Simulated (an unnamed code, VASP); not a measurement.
# CrTe in two plane-wave programs, part 2 of 2

One calculation is typed for both programs; each brings its own data sets and cutoff. How far apart do they land?

VASP 6.6.1 and the unnamed code.

So far: The starting structure; VASP: single point, HSE06.

## 3. The unnamed code: single point, HSE06

Level of this step: the unnamed code beside VASP: Kohn-Sham DFT, plane waves, HSE06 (unnamed code).

The unnamed code runs on its default PAW (the set named soft_2) files.

The same cell, functional, mesh and smearing now go to the unnamed code, which takes its cutoff from its data sets.

input.yaml

```yaml
crystal:
  lattice:
    - [3.981, 0.0, 0.0]
    - [-1.9905, 3.4476471325, 0.0]
    - [0.0, 0.0, 6.211]
  atoms:
    - { symbol: Te, position: [0.6666666667, 0.3333333333, 0.75] }
    - { symbol: Te, position: [0.3333333333, 0.6666666667, 0.25] }
    - { symbol: Cr, position: [0.0, 0.0, 0.5], spin: 3.0 }
    - { symbol: Cr, position: [0.0, 0.0, 0.0], spin: 3.0 }
hamiltonian:
  xc: { exchange: pbe, correlation: pbe, exx: { coeff: 0.25, omega: 0.2 } }
  pseudopotentials: { kind: paw }
magnetization:
  spin_polarized: true
kpoints:
  mp_grid: { grid: [7, 7, 4] }
scf:
  occupations: { method: methfessel_paxton, width: 0.15 }
  n_extra_bands: 10
output:
  forces: true
  stress: true
  eigenvalues: true
```

Run with:

```sh
> dft run input.yaml --threads 4 --pin off --max-ram 9216MiB --backend cpu --events-out ev --progress --plain --runs-dir out
```

Numbers of over 12 decimals in the logs are rounded to 6 here.

The program printed:

```text
Warning: output.stress: scf.convergence.dr2_threshold = 1e-7 eV (the SCF's general default) is looser than the 4e-10 eV advised for a printed stress (1e-10 eV for each atom of the cell: 4). What an SCF threshold leaves in a stress goes as its square root, and in the free energy as the threshold itself, and one threshold admits the most on a small cell: [figures from the program's tests cut] Set scf.convergence.dr2_threshold to 4e-10 eV or tighter. The threshold is an SCF's pass mark: one that does not reach it within its budget of iterations ends unconverged, or closes short of it on a stop that the run arms, and scf.convergence.dr2_threshold's page says what that costs each kind of run
Warning: output.stress: scf.exx.energy_threshold = 1e-6 eV is looser than the 4e-8 eV advised for a stress under a hybrid functional (1e-8 eV for each atom of the cell: 4). Every SCF of the exchange loop can meet its threshold on dr2 while the loop round them stops early: no threshold on dr2 bounds what that leaves in the stress. Set scf.exx.energy_threshold to 4e-8 eV or tighter. The threshold is the loop's pass mark: a loop that does not reach it within its budget of cycles ends unconverged, and scf.exx.energy_threshold's page has the law
scf.n_extra_bands = 10 over 30 filled bands (N_el = 60.0): the run solves 40 bands
Engine: dft, aarch64-unknown-linux-gnu
Pseudopotentials: kind: paw
Pseudopotential: Te, paw, valence charge 16, recommended cutoff 420 eV (normal), Te.paw
Pseudopotential: Cr, paw, valence charge 14, recommended cutoff 420 eV (normal), Cr.paw
Functional definition: unnamed
  parameter a_1 = 0.25
  parameter omega_1 = 0.2/angstrom
  exchange = pbe_x + (-a_1)*pbe_x_sr(omega_1) + a_1*exact_x_sr(omega_1)
  correlation = pbe_c
Crystal: 4 atoms, lattice volume = 85.246 Å³
Basis set: ecut = 420 eV, 1701 PW (Γ), exchange–correlation on 54×54×90 points (8 copies of the dense FFT grid, shifted against one another)
Bands: 40, of which v1, the nominal top of the filled ones, is band 30 counted from 1 (29 counted from 0)
Symmetry: 24 space group operations
Space group: P63/mmc (ITA 194), of the structure as read, at distance tolerance 4.4e-5 Å
Magnetic group: BNS 194.263 (UNI 1493), of the structure as read, at distance tolerance 4.4e-5 Å
k-points: 24 of 196
Non-local potential: Te, projectors of the file, l = 0: 2, l = 1: 2, l = 2: 2, l = 3: 2
Non-local potential: Cr, projectors of the file, l = 0: 3, l = 1: 2, l = 2: 3, l = 3: 1
PAW form: soft (Blöchl's): semilocal exchange-correlation on the pseudo side does not see the compensation charge
PAW frozen core: Te, regenerated for the run's functional, and the local potential with it (the file was generated under x = pbe(κ = 0.804, μ = 0.219515), c = pbe(β = 0.066725))
PAW frozen core: Cr, regenerated for the run's functional, and the local potential with it (the file was generated under x = pbe(κ = 0.804, μ = 0.219515), c = pbe(β = 0.066725))
PAW one-centre angular grid: Te, 590 points (default); XC on 64 Gauss nodes
PAW one-centre angular grid: Cr, 590 points (default); XC on 64 Gauss nodes
Initial density: superposition of atomic densities (chi_scale 0.1, normalization cell)
Starting moments: Σ|m| = 6 μB on 2 of 4 sites
Initial wavefunctions: pseudopotential atomic-orbital guess
Functional: x = pbe(κ = 0.804, μ = 0.219515), c = pbe(β = 0.066725), warm-up for x = pbe(κ = 0.804, μ = 0.219515) + 0.25 (exact − pbe) at short range (hse, ω = 0.2 Å⁻¹), c = pbe(β = 0.066725)
iter 1 solved again at ethr=1.20e-2 eV; its pass at ethr=1.00e-1 eV (dr2=7.20e0 eV) is discarded
SCF iter   1: F=—  HF=-20715.917434 eV  |F-HF|=—  |Δ(HF+E_count)|=         —  Δρ=6.87e-2 (↑6.87e-2 ↓2.74e-2)  dr2=7.27e0  dr2_m=6.87e-1  M=6.098 μB ∫|m|=6.213 μB  β_m=1.00  ethr=1.20e-2  ⟨swp⟩=2.9  Hψ=9259  notcnv=0
preconditioner: auto → Kerker (q_TF=auto, 2.573 Å⁻¹)  [metal: Δε(μ)=0.029 eV  Ē_g=7.621 eV  σ=0.150 eV  W_gap=0.16  n_scr=22 (ndim 8)  ℏωp=19.7 eV  f_vac=0.000  D(μ)=3.05/eV (n_scr^D=22)]
spin=Collinear: Kerker preconditioning applied to the charge; magnetization (m = ρ↑ − ρ↓) channel mixes plain (no charge-response kernel on spin).
SCF iter   2: F=—  HF=-20715.519044 eV  |F-HF|=—  |Δ(HF+E_count)|=   3.98e-1  S|Δr|=    0.00e0  Δρ=2.85e-2 (↑1.38e-2 ↓2.85e-2)  dr2=7.80e-1  dr2_m=2.34e-1  M=6.560 μB ∫|m|=6.872 μB  β_m=1.00  ethr=1.20e-2  ⟨swp⟩=3.2  Hψ=4227  notcnv=0
preconditioner: auto → none  [insulator: Δε(μ)=0.099 eV  Ē_g=7.442 eV  σ=0.150 eV  W_gap=0.52  n_scr=22 (ndim 8)  ℏωp=19.7 eV  f_vac=0.000  D(μ)=2.52/eV (n_scr^D=22)]
SCF iter   3: F=—  HF=-20715.288931 eV  |F-HF|=—  |Δ(HF+E_count)|=   2.30e-1  S|Δr|=    0.00e0  Δρ=1.23e-2 (↑1.23e-2 ↓9.87e-3)  dr2=8.77e-2  dr2_m=5.94e-2  M=6.786 μB ∫|m|=7.196 μB  β_m=1.00  ethr=1.30e-3  ⟨swp⟩=4.4  Hψ=4696  notcnv=0  defer=9
SCF iter   4: F=—  HF=-20715.250136 eV  |F-HF|=—  |Δ(HF+E_count)|=   3.88e-2  S|Δr|=    0.00e0  Δρ=3.74e-3 (↑1.47e-3 ↓3.74e-3)  dr2=2.04e-2  dr2_m=2.42e-3  M=6.900 μB ∫|m|=7.315 μB  β_m=1.00  ethr=1.46e-4  ⟨swp⟩=3.3  Hψ=4591  notcnv=0  defer=2
[...]
preconditioner: auto → none  [insulator: Δε(μ)=0.096 eV  Ē_g=9.760 eV  σ=0.150 eV  W_gap=0.51  n_scr=22 (ndim 8)  ℏωp=19.7 eV  f_vac=0.000  D(μ)=0.95/eV (n_scr^D=2)]
SCF iter   2: F=—  HF=-20723.767745 eV  |F-HF|=—  |Δ(HF+E_count)|=   1.36e-5  S|Δr|=    0.00e0  Δρ=5.70e-5 (↑5.70e-5 ↓4.72e-5)  dr2=1.34e-6  dr2_m=1.56e-6  M=8.001 μB ∫|m|=8.818 μB  β_m=0.48  ethr=6.56e-9  ⟨swp⟩=4.1  Hψ=5775  notcnv=0  defer=1
SCF iter   3: F=—  HF=-20723.767746 eV  |F-HF|=—  |Δ(HF+E_count)|=   1.37e-6  S|Δr|=    0.00e0  Δρ=2.04e-5 (↑2.04e-5 ↓1.76e-5)  dr2=1.92e-7  dr2_m=2.33e-7  M=8.001 μB ∫|m|=8.817 μB  β_m=0.50  ethr=2.17e-9  ⟨swp⟩=3.9  Hψ=4780  notcnv=0  defer=10
SCF iter   4: F=—  HF=-20723.767746 eV  |F-HF|=—  |Δ(HF+E_count)|=   2.73e-7  S|Δr|=    0.00e0  Δρ=8.18e-6 (↑8.18e-6 ↓5.59e-6)  dr2=3.25e-8  dr2_m=3.10e-8  M=8.001 μB ∫|m|=8.817 μB  β_m=0.62  ethr=2.95e-10  ⟨swp⟩=3.9  Hψ=4584  notcnv=0  defer=11
SCF iter   5: F=-20723.767746 eV  HF=-20723.767746 eV  |F-HF|=6.65e-9  |Δ(HF+E_count)|=   4.42e-8  S|Δr|=    0.00e0  Δρ=3.43e-6 (↑3.43e-6 ↓2.51e-6)  dr2=2.04e-9  dr2_m=6.40e-9  M=8.001 μB ∫|m|=8.817 μB  ethr=4.39e-11  ⟨swp⟩=4.2  Hψ=5402  notcnv=0  defer=10
SCF 3 converged in 5 iterations: F = -20723.767746 eV  dr2 = 2.04e-9
  Residual-converged pass: ⟨swp⟩=2.2  Hψ=3121  notcnv=0  max |occ|·‖R‖ = 2.4e-6 eV (tolerance 2.4e-6 eV)  dr2=2.05e-9  dr2_m=6.40e-9  dr2_onsite=2.83e-9  max |Δocc| = 1.7e-12
  greatest PAW one-centre occupation: 1.001 electrons in one spin orbital (limit 2), on the Cr atom at site 2 (counted from 0), in its partial waves of l = 1
hybrid outer 2: dexx = +8.825e-6 eV, tail = 3.16e-7 eV, Δε = 1.48e-2 eV (about 4.27e-4 eV left of the loop's levels)
Exchange kernel: α = 0.2500, screened, ω = 0.2000 Å⁻¹, Wigner–Seitz truncation, v(0) = 1130.8586 eV·Å³, q-mesh 7×7×4, nearest image of the exchange supercell L = 24.84 Å, pair-density grid 24×24×30, without the augmentation charges, whose exchange is taken in its separable form by FFT convolution over the k-point mesh (sized by the pseudopotential files, 24×24×45 at the most), smooth part of the exact exchange by density-matrix convolution
Frozen-core exchange: fock
SCF iter   1: F=—  HF=-20723.767744 eV  |F-HF|=—  |Δ(HF+E_count)|=         —  Δρ=6.42e-6 (↑6.42e-6 ↓2.79e-6)  dr2=3.85e-8  dr2_m=1.23e-8  M=8.001 μB ∫|m|=8.817 μB  β_m=0.30  ethr=2.63e-9  ⟨swp⟩=5.8  Hψ=4960  notcnv=0
preconditioner: auto → none  [insulator: Δε(μ)=0.096 eV  Ē_g=9.760 eV  σ=0.150 eV  W_gap=0.51  n_scr=22 (ndim 8)  ℏωp=19.7 eV  f_vac=0.000  D(μ)=0.94/eV (n_scr^D=2)]
SCF iter   2: F=—  HF=-20723.767745 eV  |F-HF|=—  |Δ(HF+E_count)|=   1.39e-7  S|Δr|=    0.00e0  Δρ=4.22e-6 (↑4.22e-6 ↓1.80e-6)  dr2=6.15e-9  dr2_m=6.48e-9  M=8.001 μB ∫|m|=8.817 μB  β_m=0.40  ethr=5.70e-11  ⟨swp⟩=4.0  Hψ=4182  notcnv=0  defer=18
SCF iter   3: F=-20723.767744 eV  HF=-20723.767745 eV  |F-HF|=1.92e-9  |Δ(HF+E_count)|=   2.66e-9  S|Δr|=    0.00e0  Δρ=2.17e-6 (↑2.17e-6 ↓1.02e-6)  dr2=2.91e-9  dr2_m=1.34e-9  M=8.001 μB ∫|m|=8.817 μB  ethr=1.00e-11  ⟨swp⟩=4.0  Hψ=4567  notcnv=0  defer=16
SCF 4 converged in 3 iterations: F = -20723.767744 eV  dr2 = 2.91e-9
  Residual-converged pass: ⟨swp⟩=2.0  Hψ=3064  notcnv=0  max |occ|·‖R‖ = 2.2e-6 eV (tolerance 2.4e-6 eV)  dr2=2.90e-9  dr2_m=1.36e-9  dr2_onsite=1.58e-9  max |Δocc| = 1.2e-12
hybrid outer 3: dexx = +1.776e-8 eV, tail = 1.19e-8 eV, Δε = 5.56e-4 eV (about 7.57e-5 eV left of the loop's levels), ΔF = 2.31e-18 eV/Å (tail 5.50e-19)
this state was not tested for a lower state beside it, because the functional holds exact exchange (a hybrid, or Hartree-Fock), whose exchange loop this test does not read (fock_operator); the stability check (scf.self_checks: high) cannot read this state: a pseudopotential is PAW: the check reads norm-conserving sets alone
hybrid SCF converged: 3 outer / 15 inner (+15 warm-up), last move |dexx| = 1.78e-8 eV, tail = 1.19e-8 eV
Magnetization: 8.0013 μB (34.0006 up, 25.9994 down)
Absolute magnetization: 8.8280 μB (∫|ρ↑−ρ↓|, with the PAW one-centre terms)
Spin contamination: 0.3312 ħ² per cell (⟨S²⟩ above its minimum at these occupations)
Per-site moments (μB) at R_I (Å): [(-0.159073, 1.144182), (-0.159073, 1.144182), (3.828191, 1.144182), (3.828191, 1.144182)]
Free energy (F): -20723.767744 eV
Frozen-core exchange: fock
Harris-Foulkes:  -20723.767744 eV  (|F-HF|=1.92e-9)
Internal energy: -20723.768844 eV  (E = F + TS)
E sigma→0 (E₀):  -20723.768019 eV
Entropy (-TS):   0.001100 eV (0.275 meV/atom)
Fermi energy:    13.284808 eV
--- Per-component energies (eV) ---
  E_band       = -988.273695
  E_kinetic    = 1055.437690
  E_local      = -5279.421121  (includes V_loc(G=0)·N_el)
  E_nonlocal   = -447.647404
  E_hartree    = 2827.948012
  E_xc         = -422.448563
  E_vxc        = -448.818801  (∫ρ·V_xc dr)
  E_exx        = -206.251423  (= α·E_x^exact, valence–valence)
  E_paw        = -11639.061361  (= ΣΔE_a)
  E_vpaw       = -1111.219963  (= ΣTr[D̂ρ^β])
  E_aug_tail   = 0.000349  (compensation charges beyond the density's cutoff)
  E_ewald      = -6611.581683
  E_core_change = -0.743341  (= ΣΔE_core)
  E_smearing   = 0.001100  (= −TS)
  E_closure    = 0.000001  (closes the sum)
  Σ components = -20723.767744   (vs F -20723.767744, Δ=0.00e0)
--- Forces (eV/Å), atoms counted from 1 ---
  atom   1  Te    -0.00000000     0.00000000     0.00000000
  atom   2  Te     0.00000000    -0.00000000    -0.00000000
  atom   3  Cr     0.00000000    -0.00000000     0.00000000
  atom   4  Cr     0.00000000     0.00000000    -0.00000000
  max |Σ_I F_I| component: 4.21e-30 eV/Å
--- Stress (GPa, compression-positive) ---
        8.773756      -0.000000      -0.000000
        0.000000       8.773756       0.000000
       -0.000000       0.000000       8.452516
  P = ⅓ Tr σ = 8.6667 GPa (86.667 kbar)
--- Band table (eV; the first three rows and the last of 48) ---
  k-point 0 ↑: bands = [... 26 lower, 9.9487, 9.9487, 11.0370, 11.0370, 11.7437, 12.0125, 12.0125, 12.8377, ... 6 higher]
  k-point 1 ↑: bands = [... 26 lower, 9.7185, 9.7185, 10.4465, 10.4465, 11.3839, 11.7009, 12.9736, 12.9736, ... 6 higher]
  k-point 2 ↑: bands = [... 26 lower, 9.9997, 9.9997, 9.9997, 9.9997, 10.9053, 10.9053, 14.2420, 14.2420, ... 6 higher]
  k-point 23 ↓: bands = [... 26 lower, 15.5538, 15.5538, 16.4083, 16.4083, 17.1629, 17.1629, 17.4932, 17.4932, ... 6 higher]
```

Run time: 2.2 min. Hardware: 4 threads of Arm Neoverse V2, shared host; peak memory 3.2 GiB.

The column dr2 measures how far the density is from self-consistency, as an energy; F and HF (Harris–Foulkes) agree once it is small.

The run ends at a pressure of 8.67 GPa.

## 4. Side by side

Known differences besides the PAW data sets themselves: exact exchange at q = 0 is treated differently, which shows on coarse meshes; VASP keeps PBE cores, the unnamed code makes them for the functional; the data sets hold 60 valence electrons in the unnamed code (default PAW (the set named soft_2) files) and 36 in VASP; the cutoff is 420 eV in the unnamed code and 400 eV in VASP; VASP takes a coarser grid for exact exchange (PRECFOCK = Fast); site moments are counted in spheres of each program's own size. Total energies have different zeros and are not compared.

Both answers:

| quantity | unnamed code | VASP | difference |
| --- | --- | --- | --- |
| total moment (μB) | 8.00 | 8.00 | 0.00 |
| moment on Cr4 (μB) | 3.83 | 3.87 | -0.05 |
| moment on Cr3 (μB) | 3.83 | 3.87 | -0.05 |
| moment on Te2 (μB) | -0.16 | -0.20 | +0.04 |
| moment on Te1 (μB) | -0.16 | -0.20 | +0.04 |

## 5. Outcome

```yaml
difference_in_moment_on_cr4_single_point_hse06: -0.045 μB
```

**Reading.** The difference in moment on Cr4 is -0.045 μB (single point, HSE06). Differences of this kind measure data sets and numerical settings, not the functional's error against experiment.

[Lines on the potential files, build, host, timing and source positions are cut from VASP's logs without a mark.]

[Logs are printed without paths, hosts, clocks, repeated set-up lines and the standing remarks that a program may print on its own settings, such as how far it seeks lower states.]

[Hosts, paths, dates, database ids (printed as entryN), source tags and the programs' standing remarks are cut or masked in the printed files.]
